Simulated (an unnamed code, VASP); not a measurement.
# Cross-check of FeSi2 (Linzhiite) between VASP and the unnamed code

One calculation is typed for both programs; each brings its own data sets. How far apart do they land? The cell is taken from a series of runs on this material, whose earlier steps may have relaxed, scaled, displaced or heated it; both programs get it as it stands.

Main program and level: unnamed code; plane waves, with VASP 6.6.1 beside it; PBEsol.

## 1. The structure

The structure is tetragonal, space group P4/mmm (No. 123). Conventional cell: a = 2.666 Å, b = 2.666 Å, c = 5.095 Å, α = 90.00°, β = 90.00°, γ = 90.00°. Nearest to Si lie 1 Si at 2.32 Å and 4 Fe at 2.34 Å. Nearest to Fe lie 8 Si at 2.34 Å. Farther neighbours are not listed.

## 2. The unnamed code: zone-centre phonons, PBEsol

The unnamed code runs on its PAW soft_1 files.

Second derivatives magnify differences that forces hide, and they need a tight electronic threshold.

File input.yaml:

```yaml
crystal:
  lattice:
    - [2.6656333555, 0.0, 0.0]
    - [0.0, 2.6656333555, 0.0]
    - [0.0, 0.0, 5.0946113175]
  atoms:
    - { symbol: Si, position: [0.5, 0.5, 0.2722864081] }
    - { symbol: Si, position: [0.5, 0.5, 0.7277135919] }
    - { symbol: Fe, position: [0.0, 0.0, 0.0] }
kpoints:
  mp_grid: { grid: [16, 16, 8] }
hamiltonian:
  xc: pbesol
  pseudopotentials: { kind: paw, paw: { folder: soft_1 }, xc_functional: pbe }
scf:
  occupations: { method: methfessel_paxton, width: 0.2 }
output:
  eigenvalues: true
phonons:
  method: dfpt
```

Launch:

```console
> dft run input.yaml --threads 4 --pin off --max-ram 10240MiB --backend cpu --events-out ev --progress --plain --runs-dir out
```

Numbers of over 12 decimals in the logs are rounded to 6 here.

Log:

```text
zone centre: on kpoints.mp_grid the ground state, and the responses unless they are solved on pairs of k-points, stand on 405 of the mesh's 2048 k-points, reduced under 4 symmetry operations, with k and −k counted as one. Each operation leaves every solved displacement unchanged or reverses it
Engine: dft, x86_64-unknown-linux-gnu
Pseudopotentials: kind: paw
Pseudopotential: Si, paw, valence charge 4, recommended cutoff 420 eV (normal), soft_1/Si.paw
Pseudopotential: Fe, paw, valence charge 16, recommended cutoff 420 eV (normal), soft_1/Fe.paw
Functional definition: PBEsol
  exchange = pbesol_x
  correlation = pbesol_c
Crystal: 3 atoms, lattice volume = 36.200 Å³
Basis set: ecut = 420 eV, 701 PW (Γ), exchange–correlation on 36×36×72 points (8 copies of the dense FFT grid, shifted against one another)
Bands: 16, of which v1, the nominal top of the filled ones, is band 12 counted from 1 (11 counted from 0)
Symmetry: 16 space group operations
k-points: 405 of 2048 (irreducible under 4 space group operations, time reversal used)
Non-local potential: Si, projectors of the file, l = 0: 2, l = 1: 2, l = 2: 1
Non-local potential: Fe, projectors of the file, l = 0: 3, l = 1: 2, l = 2: 3, l = 3: 1
PAW form: soft (Blöchl's): semilocal exchange-correlation on the pseudo side does not see the compensation charge
PAW frozen core: Si, regenerated for the run's functional, and the local potential with it (the file was generated under x = pbe(κ = 0.804, μ = 0.219515), c = pbe(β = 0.066725))
PAW frozen core: Fe, regenerated for the run's functional, and the local potential with it (the file was generated under x = pbe(κ = 0.804, μ = 0.219515), c = pbe(β = 0.066725))
PAW one-centre angular grid: Si, 110 points (default); XC on 64 Gauss nodes
PAW one-centre angular grid: Fe, 590 points (default); XC on 64 Gauss nodes
Initial density: superposition of atomic densities (chi_scale 0.1, normalization cell, long waves kept (reshape's long-wave potential 0.00 eV rms))
Initial wavefunctions: pseudopotential atomic-orbital guess
Functional: x = pbesol(κ = 0.804, μ = 0.123457), c = pbesol(β = 0.046)
SCF iter   1: F=—  HF=-5695.025147 eV  |F-HF|=—  |Δ(HF+E_count)|=         —  Δρ=1.22e-1  dr2=1.19e1  ethr=3.10e-3  ⟨swp⟩=5.1  Hψ=34351  notcnv=0
preconditioner: auto → none  [metal: Δε(μ)=0.005 eV  Ē_g=8.158 eV  σ=0.200 eV  W_gap=0.02  n_scr=8 (ndim 8)  ℏωp=24.7 eV  f_vac=0.000  D(μ)=1.64/eV (n_scr^D=16)  sad-step TF]
SCF iter   2: F=—  HF=-5694.769270 eV  |F-HF|=—  |Δ(HF+E_count)|=   2.56e-1  S|Δr|=    0.00e0  Δρ=1.39e-1  dr2=1.23e1  ethr=3.10e-3  ⟨swp⟩=2.0  Hψ=11111  notcnv=0
SCF iter   3: F=—  HF=-5693.551405 eV  |F-HF|=—  |Δ(HF+E_count)|=    1.22e0  S|Δr|=    0.00e0  Δρ=5.83e-2  dr2=1.33e0  ethr=3.10e-3  ⟨swp⟩=3.0  Hψ=12043  notcnv=0
SCF iter   4: F=—  HF=-5693.399060 eV  |F-HF|=—  |Δ(HF+E_count)|=   1.52e-1  S|Δr|=    0.00e0  Δρ=1.21e-2  dr2=1.12e-1  ethr=3.10e-3  ⟨swp⟩=2.4  Hψ=12880  notcnv=0
SCF iter   5: F=—  HF=-5693.361715 eV  |F-HF|=—  |Δ(HF+E_count)|=   3.73e-2  S|Δr|=    0.00e0  Δρ=3.20e-3  dr2=2.08e-3  ethr=4.67e-4  ⟨swp⟩=2.0  Hψ=10777  notcnv=0
SCF iter   6: F=—  HF=-5693.361680 eV  |F-HF|=—  |Δ(HF+E_count)|=   3.51e-5  S|Δr|=    0.00e0  Δρ=5.93e-4  dr2=4.01e-5  ethr=8.65e-6  ⟨swp⟩=2.3  Hψ=9580  notcnv=0
SCF iter   7: F=—  HF=-5693.361667 eV  |F-HF|=—  |Δ(HF+E_count)|=   1.34e-5  S|Δr|=    0.00e0  Δρ=9.85e-5  dr2=2.26e-6  ethr=1.67e-7  ⟨swp⟩=2.1  Hψ=11041  notcnv=0
SCF iter   8: F=—  HF=-5693.361667 eV  |F-HF|=—  |Δ(HF+E_count)|=   2.23e-7  S|Δr|=    0.00e0  Δρ=1.71e-5  dr2=6.29e-8  ethr=9.42e-9  ⟨swp⟩=2.3  Hψ=9117  notcnv=0
SCF iter   9: F=—  HF=-5693.361667 eV  |F-HF|=—  |Δ(HF+E_count)|=   1.42e-8  S|Δr|=    0.00e0  Δρ=1.75e-6  dr2=3.59e-10  ethr=2.62e-10  ⟨swp⟩=2.4  Hψ=10242  notcnv=0
SCF iter  10: F=-5693.361667 eV  HF=-5693.361667 eV  |F-HF|=1.82e-12  |Δ(HF+E_count)|=  1.04e-10  S|Δr|=    0.00e0  Δρ=1.27e-7  dr2=4.38e-12  ethr=1.00e-12  ⟨swp⟩=4.3  Hψ=33781  notcnv=0
the search or the solves at the SCF's close seem to have found levels that the self-consistency loop had missed (the run counts 3). By its estimate they hold under 1e-12 electrons; where the run keeps them, the occupations were computed again with them
SCF 1 converged in 10 iterations: F = -5693.361667 eV  dr2 = 4.38e-12
  greatest PAW one-centre occupation: 1.000 electrons in one spin orbital (limit 2), on the Fe atom at site 2 (counted from 0), in its partial waves of l = 1
DFPT response loops at Γ: preconditioner auto → Kerker (q_TF=auto, 2.548 Å⁻¹) (partly filled bands, converged f_vac=0.000); β = 1.00, the filter's whole step (`scf.mixing.beta` (0.50) is not read by the response loops under this deck's `scf.mixing.preconditioner`; to damp them name `kerker` or `kerker_dos`, under which they read `scf.mixing.beta`, and type it under 1.00, their step now; both keys bind the ground state too); Broyden in place of MSR1
SCF converged after 10 iterations
Stability not checked: this state was not tested for a lower state beside it, because cold or Methfessel-Paxton smearing, or corrected tetrahedra, fill the levels in a way that the test cannot read (fill_not_monotonic; see scf.lower_state_search)
Free energy (F): -5693.361667 eV
Harris-Foulkes:  -5693.361667 eV  (|F-HF|=1.82e-12)
Internal energy: -5693.362690 eV  (E = F + TS)
E sigma→0 (E₀):  -5693.361923 eV
Entropy (-TS):   0.001023 eV (0.341 meV/atom)
Fermi energy:    14.565466 eV
Step filling:    the computed levels leave a gap of 0.0043 eV = 0.0 smearing widths at the electron count; against every level under it full and every level over it empty, smearing changes F+E_penalty+E_count by +0.784 meV and its σ→0 estimate by +0.528 meV
--- Per-component energies (eV) ---
  E_band       = -218.282677
  E_kinetic    = 427.879017
  E_local      = -3542.885220  (includes V_loc(G=0)·N_el)
  E_nonlocal   = 334.072258
  E_hartree    = 1568.584867
  E_xc         = -228.055863
  E_vxc        = -245.786448  (∫ρ·V_xc dr)
  E_paw        = -2346.484109  (= ΣΔE_a)
  E_vpaw       = -328.731353  (= ΣTr[D̂ρ^β])
  E_aug_tail   = -0.000779  (compensation charges beyond the density's cutoff)
  E_ewald      = -1906.715185
  E_core_change = 0.242323  (= ΣΔE_core)
  E_smearing   = 0.001023  (= −TS)
  E_closure    = 0.000000  (closes the sum)
  Σ components = -5693.361667   (vs F -5693.361667, Δ=0.00e0)
--- Band table (eV; the first three rows and the last of 405) ---
  k-point 0: bands = [... 8 lower, 12.8335, 13.0233, 13.0233, 13.9398, 19.2117, 19.2117, 21.1035, 21.7126]
  k-point 1: bands = [... 8 lower, 12.7945, 13.0165, 13.0165, 13.9399, 19.3140, 19.3140, 20.1044, 21.5191]
  k-point 2: bands = [... 8 lower, 12.6542, 13.0001, 13.0001, 13.9400, 18.6710, 19.6104, 19.6104, 21.2030]
  k-point 404: bands = [... 8 lower, 11.2379, 11.2379, 12.7030, 14.7641, 14.9024, 14.9024, 15.6284, 17.5733]
--- Phonons (Γ-DFPT): 4 representative perturbations + reference, on 405 of 2048 k-points (Σ response iterations 18) ---
  k mesh reduced under 4 symmetry operations, with k and −k counted as one. Each operation leaves every solved displacement unchanged or reverses it
  ASR residual: 8.086e-5 → 0.000e0 eV/Å²; symmetrization residual: 1.155e-6 eV/Å²
  ASR residual per site (eV/Å²): 6.15e-5 6.15e-5 8.09e-5
  Γ frequencies (cm⁻¹): 0.00 0.00 0.00 230.60 230.60 296.32 296.32 367.82 569.30
  non-analytic LO–TO correction: not included (Born effective charges unavailable; polar crystals: no LO–TO splitting at Γ)
```

Elapsed: 17 s, on 4 threads of Intel Xeon Platinum 8581C at 2.10GHz (Emerald Rapids), shared host; peak memory 1 GiB.

In the SCF lines HF is the Harris–Foulkes energy and dr2 the Hartree energy of the density residual, in eV; the loop may stop once dr2 is under the threshold and the program's other checks hold. Hψ counts applications of the Hamiltonian.

(Part 1 of 2 ends here.)

[Lines on the potential files, build, host, timing and source positions are cut from VASP's logs without a mark.]

[Logs are printed without paths, hosts, clocks, repeated set-up lines and the standing remarks that a program may print on its own settings, such as how far it seeks lower states.]

[Hosts, paths, dates, database ids (printed as entryN), source tags and the programs' standing remarks are cut or masked in the printed files.]

[VASP runs that did not converge can be left out without a line of their own.]
